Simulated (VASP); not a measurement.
# W3Cl in VASP: single point with PBE

Aim: the single point of W3Cl with PBE.

All numbers are computed with VASP 6.6.1; they aren't measurements. Logs are shortened: lines on timing, memory, paths and dates and some standing lists are left out, and cuts for length are marked.

**1. The cell of the first run**

The cell holds a slab with vacuum, 4 atoms: a = 2.855 Å, b = 2.855 Å, c = 20.197 Å, α = 90.00°, β = 90.00°, γ = 120.00°.

**2. Single point, PBE**

File INCAR:

```
  PREC = Accurate
  ENCUT = 400
  EDIFF = 1E-6
  ISMEAR = 0
  SIGMA = 0.1
  LREAL = False
  LASPH = True
  NELM = 120
  ALGO = Normal
  ISIF = 2
  LWAVE = False
  LCHARG = False
  LDIPOL = True
  IDIPOL = 3
  DIPOL = 0.5 0.5 0.366
  GGA = PE
  NBANDS = 32
  GGA_COMPAT = False
  NELMDL = -8
```

File KPOINTS:

```
Automatic mesh
0
Gamma
  9 9 1
```

File POSCAR:

```
W3Cl
1.0
    2.8547213223      0.0000000000      0.0000000000
   -1.4273606611      2.4722611858      0.0000000000
    0.0000000000      0.0000000000     20.1973423488
W Cl
3 1
Direct
    0.6666666667      0.3333333333      0.1980458583
    0.3333333333      0.6666666667      0.3143385345
    0.0000000000      0.0000000000      0.4306181575
    0.3333333333      0.6666666667      0.5222523885
```

Potentials or basis: VASP PAW PBE potentials, release 64 (W_sv, Cl).

Run with:

```
$ cat potpaw_PBE.64/W_sv/POTCAR potpaw_PBE.64/Cl/POTCAR > POTCAR
$ mpirun -np 1 vasp_std > vasp.out
```

OUTCAR:

```text
PREC = Accurate
   ENCUT = 400
   EDIFF = 1E-6
   ISMEAR = 0
   LREAL = False
   LASPH = True
   NELM = 120
   ISIF = 2
   GGA = PE
   NELMDL = -8

 ion  position               nearest neighbor table
   1  0.667  0.333  0.198-   2 2.87   2 2.87   2 2.87
   2  0.333  0.667  0.314-   3 2.87   3 2.87   3 2.87   1 2.87   1 2.87   1 2.87
   3  0.000  0.000  0.431-   4 2.48   4 2.48   4 2.48   2 2.87   2 2.87   2 2.87
   4  0.333  0.667  0.522-   3 2.48   3 2.48   3 2.48

  LATTYP: Found a hexagonal cell.
 ALAT       =     2.8547213223
 C/A-ratio  =     7.0750662038

  Lattice vectors:

 A1 = (   2.8547213223,   0.0000000000,   0.0000000000)
 A2 = (  -1.4273606611,   2.4722611858,   0.0000000000)
 A3 = (   0.0000000000,   0.0000000000,  20.1973423488)

Analysis of symmetry for initial positions (statically):
=====================================================================
 Subroutine PRICEL returns:
 Original cell was already a primitive cell.

 Routine SETGRP: Setting up the symmetry group for a
 hexagonal supercell.

 Subroutine GETGRP returns: Found  6 space group operations
 (whereof  6 operations were pure point group operations)
 out of a pool of 24 trial point group operations.

The static configuration has the point symmetry C_3v.

Analysis of symmetry for dynamics (positions and initial velocities):
=====================================================================
 Subroutine PRICEL returns:
 Original cell was already a primitive cell.

 Routine SETGRP: Setting up the symmetry group for a
 hexagonal supercell.

 Subroutine GETGRP returns: Found  6 space group operations
 (whereof  6 operations were pure point group operations)
 out of a pool of 24 trial point group operations.

The dynamic configuration has the point symmetry C_3v.

 Subroutine INISYM returns: Found  6 space group operations
 (whereof  6 operations are pure point group operations),
 and found     1 'primitive' translations

----------------------------------------------------------------------------------------

                                     Primitive cell

  volume of cell :     142.5451

  direct lattice vectors                    reciprocal lattice vectors
     2.854721322  0.000000000  0.000000000     0.350296890  0.202244004  0.000000000
    -1.427360661  2.472261186  0.000000000     0.000000000  0.404488007  0.000000000
     0.000000000  0.000000000 20.197342349     0.000000000  0.000000000  0.049511465

  length of vectors
     2.854721322  2.854721322 20.197342349     0.404488007  0.404488007  0.049511465

  position of ions in fractional coordinates (direct lattice)
     0.666666667  0.333333333  0.198045858
     0.333333333  0.666666667  0.314338535
     0.000000000  0.000000000  0.430618157
     0.333333333  0.666666667  0.522252388

  ion indices of the primitive-cell ions
   primitive index   ion index
                 1           1
                 2           2
                 3           3
                 4           4

----------------------------------------------------------------------------------------

 KPOINTS: Automatic mesh

Automatic generation of k-mesh.
 Grid dimensions read from file:
 generate k-points for:    9    9    1

 Generating k-lattice:

  Cartesian coordinates                     Fractional coordinates (reciprocal lattice)
     0.038921877  0.022471556  0.000000000     0.111111111 -0.000000000  0.000000000
     0.000000000  0.044943112  0.000000000     0.000000000  0.111111111  0.000000000
     0.000000000  0.000000000  0.049511465     0.000000000  0.000000000  1.000000000

  Length of vectors
     0.044943112  0.044943112  0.049511465

  Shift w.r.t. Gamma in fractional coordinates (k-lattice)
     0.000000000  0.000000000  0.000000000

 Subroutine IBZKPT returns following result:
 ===========================================

 Found     12 irreducible k-points:

 Following reciprocal coordinates:
            Coordinates               Weight
  0.000000  0.000000  0.000000      1.000000
  0.111111  0.000000  0.000000      6.000000
  0.222222  0.000000  0.000000      6.000000
  0.333333  0.000000  0.000000      6.000000
  0.444444  0.000000  0.000000      6.000000
  0.111111  0.111111  0.000000      6.000000
  0.222222  0.111111  0.000000     12.000000
  0.333333  0.111111  0.000000     12.000000
  0.444444  0.111111  0.000000      6.000000
  0.222222  0.222222  0.000000      6.000000
  0.333333  0.222222  0.000000     12.000000
  0.333333  0.333333  0.000000      2.000000
   k-points           NKPTS =     12   k-points in BZ     NKDIM =     12   number of bands    NBANDS=     32
   number of dos      NEDOS =    301   number of ions     NIONS =      4
   total plane-waves  NPLWV =  56000
   dimension x,y,z NGX =    20 NGY =   20 NGZ =  140
   dimension x,y,z NGXF=    40 NGYF=   40 NGZF=  280
   ions per type =               3   1
   NGX,Y,Z   is equivalent  to a cutoff of  11.65, 11.65, 11.52 a.u.
   NGXF,Y,Z  is equivalent  to a cutoff of  23.29, 23.29, 23.05 a.u.
 SYSTEM =  unknown system
   PREC   = accura    normal or accurate (medium, high low for compatibility)
   ISTART =      0    job   : 0-new  1-cont  2-samecut
   ICHARG =      2    charge: 1-file 2-atom 10-const
   ISPIN  =      1    spin polarized calculation?
   LNONCOLLINEAR =      F non collinear calculations
   LSORBIT =      F    spin-orbit coupling
   LASPH  =      T    aspherical Exc in radial PAW
   ENCUT  =  400.0 eV  29.40 Ry    5.42 a.u.   4.66  4.66 32.94*2*pi/ulx,y,z
   NELM   =    120;   NELMIN=  2; NELMDL= -8     # of ELM steps
   EDIFF  = 0.1E-05   stopping-criterion for ELM
   LREAL  =      F    real-space projection
   EDIFFG = 0.1E-04   stopping-criterion for IOM
   NSW    =      0    number of steps for IOM
   IBRION =     -1    ionic relax: 0-MD 1-quasi-New 2-CG
   NFREE  =      0    steps in history (QN), initial steepest desc. (CG)
   ISIF   =      2    stress and relaxation
   ISYM   =      2    0-nonsym 1-usesym 2-fastsym
   POTIM  = 0.5000    time-step for ionic-motion
   TEBEG  =    0.0;   TEEND  =   0.0 temperature during run
   PSTRESS=    0.0 pullay stress
   NELECT =      49.0000    total number of electrons
   NUPDOWN=      -1.0000    fix difference up-down
   EMIN   =  10.00;   EMAX   =-10.00  energy-range for DOS
   EFERMI =   0.00;   METHOD = LEGACY
   ISMEAR =     0;   SIGMA  =   0.10  broadening in eV -4-tet -1-fermi 0-gaus
   EFERMI_NEDOS =   21; number of points for ismear=-14 and -15
   IALGO  =     38    algorithm
   IMIX   =      4    mixing-type and parameters
     AMIX     =   0.40;   BMIX     =  1.00
     AMIX_MAG =   1.60;   BMIX_MAG =  1.00
  volume/ion in A,a.u.               =      35.64       240.49
  Fermi-wavevector in a.u.,A,eV,Ry     =   1.146805  2.167146 17.893849  1.315161
  Thomas-Fermi vector in A             =   2.283487
   LORBIT       =      0    0 simple, 1 ext, 2 COOP (PROOUT), +10 PAW based schemes
   GGA     = PE    functional components
   LHFCALC =     F    Hartree Fock is set to
   AEXX    =    0.0000 exact exchange contribution
   IVDW    =     0    specifies the selected vdW correction
   LEPSILON=     F    determine dielectric tensor
   LRPA    =     F    only Hartree local field effects (RPA)
 non-spin polarized calculation
 Gauss-broadening in eV      SIGMA  =   0.10
  energy-cutoff  :      400.00
  volume of cell :      142.55
 maximum number of plane-waves:      2611
 NGX is ok and might be reduce to    20
   NGX =  9   NGY =  9   NGZ = 65

 dipolmoment           0.000000      0.000000      0.692015 electrons x Angstroem

 number of electron      48.9999999 magnetization

 dipolmoment           0.000000      0.000000     -0.067321 electrons x Angstroem

 Free energy of the ion-electron system (eV)
  ---------------------------------------------------
  ext. energy  EPLUGINS =         0.00000000
  ---------------------------------------------------
  free energy    TOTEN  =       -38.46594216 eV

  energy without entropy =      -38.44481855  energy(sigma->0) =      -38.45538036

 E-fermi :   2.3401     XC(G=0):  -6.5955

 val. band max:        2.2971289768   @ k =   0.4444   0.0000   0.0000
 cond. band min:       2.3696425991   @ k =   0.0000   0.0000   0.0000
 fundamental gap:      0.0725136223
 Fermi energy:         2.3401278209

 k-point     1 :       0.0000    0.0000    0.0000
  band No.  band energies     occupation
      1     -72.1017      2.00000
      2     -71.4212      2.00000
      3     -71.3662      2.00000
      4     -36.6034      2.00000
      5     -35.9155      2.00000
      6     -35.8323      2.00000
[... 24 lines left out ...]
     31       4.8847      0.00000
     32       4.8847      0.00000

 k-point     2 :       0.1111    0.0000    0.0000
  band No.  band energies     occupation
      1     -72.0934      2.00000
      2     -71.4120      2.00000
      3     -71.3594      2.00000
      4     -36.5798      2.00000
      5     -35.9631      2.00000
      6     -35.8785      2.00000
[... 24 lines left out ...]
     31       4.9128      0.00000
     32       4.9260      0.00000

 k-point     3 :       0.2222    0.0000    0.0000
  band No.  band energies     occupation
      1     -72.0724      2.00000
      2     -71.3886      2.00000
      3     -71.3423      2.00000
      4     -36.5213      2.00000
      5     -36.2277      2.00000
      6     -35.9212      2.00000
[... 24 lines left out ...]
     31       5.1027      0.00000
     32       5.2925      0.00000

 k-point     4 :       0.3333    0.0000    0.0000
  band No.  band energies     occupation
      1     -72.0484      2.00000
      2     -71.3612      2.00000
      3     -71.3235      2.00000
      4     -36.5237      2.00000
      5     -36.4609      2.00000
      6     -35.9926      2.00000
[... 234 lines left out ...]
     31       6.5544      0.00000
     32       7.4970      0.00000

 k-point    11 :       0.3333    0.2222    0.0000
  band No.  band energies     occupation
      1     -72.0258      2.00000
      2     -71.3342      2.00000
      3     -71.3069      2.00000
      4     -36.6020      2.00000
      5     -36.4040      2.00000
      6     -36.2710      2.00000
[... 24 lines left out ...]
     31       6.6911      0.00000
     32       8.6474      0.00000

 k-point    12 :       0.3333    0.3333    0.0000
  band No.  band energies     occupation
      1     -72.0216      2.00000
      2     -71.3290      2.00000
      3     -71.3041      2.00000
      4     -36.4892      2.00000
      5     -36.4508      2.00000
      6     -36.3890      2.00000
[... 24 lines left out ...]
     31       6.3959      0.00000
     32       8.2156      0.00000

------------------------ aborting loop because EDIFF is reached ----------------------------------------

 vacuum level on the upper side and lower side of the slab       (xc-potential included)        -1.031         0.655

  FORCE on cell =-STRESS in cart. coord.  units (eV):
  Direction    XX          YY          ZZ          XY          YZ          ZX
  --------------------------------------------------------------------------------------
  -------------------------------------------------------------------------------------
  Total        1.2319962      1.2319962     -0.3737943      0.0000000     -0.0000000      0.0000000
  in kB       13.8473815     13.8473815     -4.2013701      0.0000000     -0.0000000      0.0000000
  external PRESSURE =       7.8311310 kB  Pullay stress =       0.0000000 kB

 VOLUME and BASIS-vectors are now :
 -----------------------------------------------------------------------------
  energy-cutoff  :      400.00
  volume of cell :      142.55
      direct lattice vectors                 reciprocal lattice vectors
     2.854721322  0.000000000  0.000000000     0.350296890  0.202244004  0.000000000
    -1.427360661  2.472261186  0.000000000     0.000000000  0.404488007  0.000000000
     0.000000000  0.000000000 20.197342349     0.000000000  0.000000000  0.049511465

 POSITION                                       TOTAL-FORCE (eV/Angst)
 -----------------------------------------------------------------------------------
      1.42736      0.82409      4.00000        -0.000000      0.000000     -0.006769
     -0.00000      1.64817      6.34880         0.000000     -0.000000      0.176962
      0.00000      0.00000      8.69734        -0.000000      0.000000     -0.206185
     -0.00000      1.64817     10.54811        -0.000000      0.000000      0.035992
 -----------------------------------------------------------------------------------
    total drift:                                0.000000      0.000000      0.000297

  FREE ENERGIE OF THE ION-ELECTRON SYSTEM (eV)
  ---------------------------------------------------
  free  energy   TOTEN  =       -38.4659421630 eV

  energy  without entropy=      -38.4448185547  energy(sigma->0) =      -38.45538036

 vacuum level on the upper side and lower side of the slab         5.600         7.300
```

Run time: 68 s. Hardware: 1 thread of Intel Xeon 8481C, shared host; peak memory 0.23 GiB.

Results:

| Item | Value |
| --- | --- |
| Free energy | -38.4659 eV |
| Largest force | 0.206 eV/Å |
| Band gap on the k mesh | zero (an odd number of electrons rules out a gap without spin polarisation) |

Forces on the atoms (eV/Å):
```
W    0.000  0.000 -0.007
W    0.000  0.000  0.177
W    0.000  0.000 -0.206
Cl   0.000  0.000  0.036
```

Caveat: spin-orbit coupling is left out, which moves the levels of the heavy elements.

The gap in the log of VASP goes by the Fermi energy; the results here count the filled bands.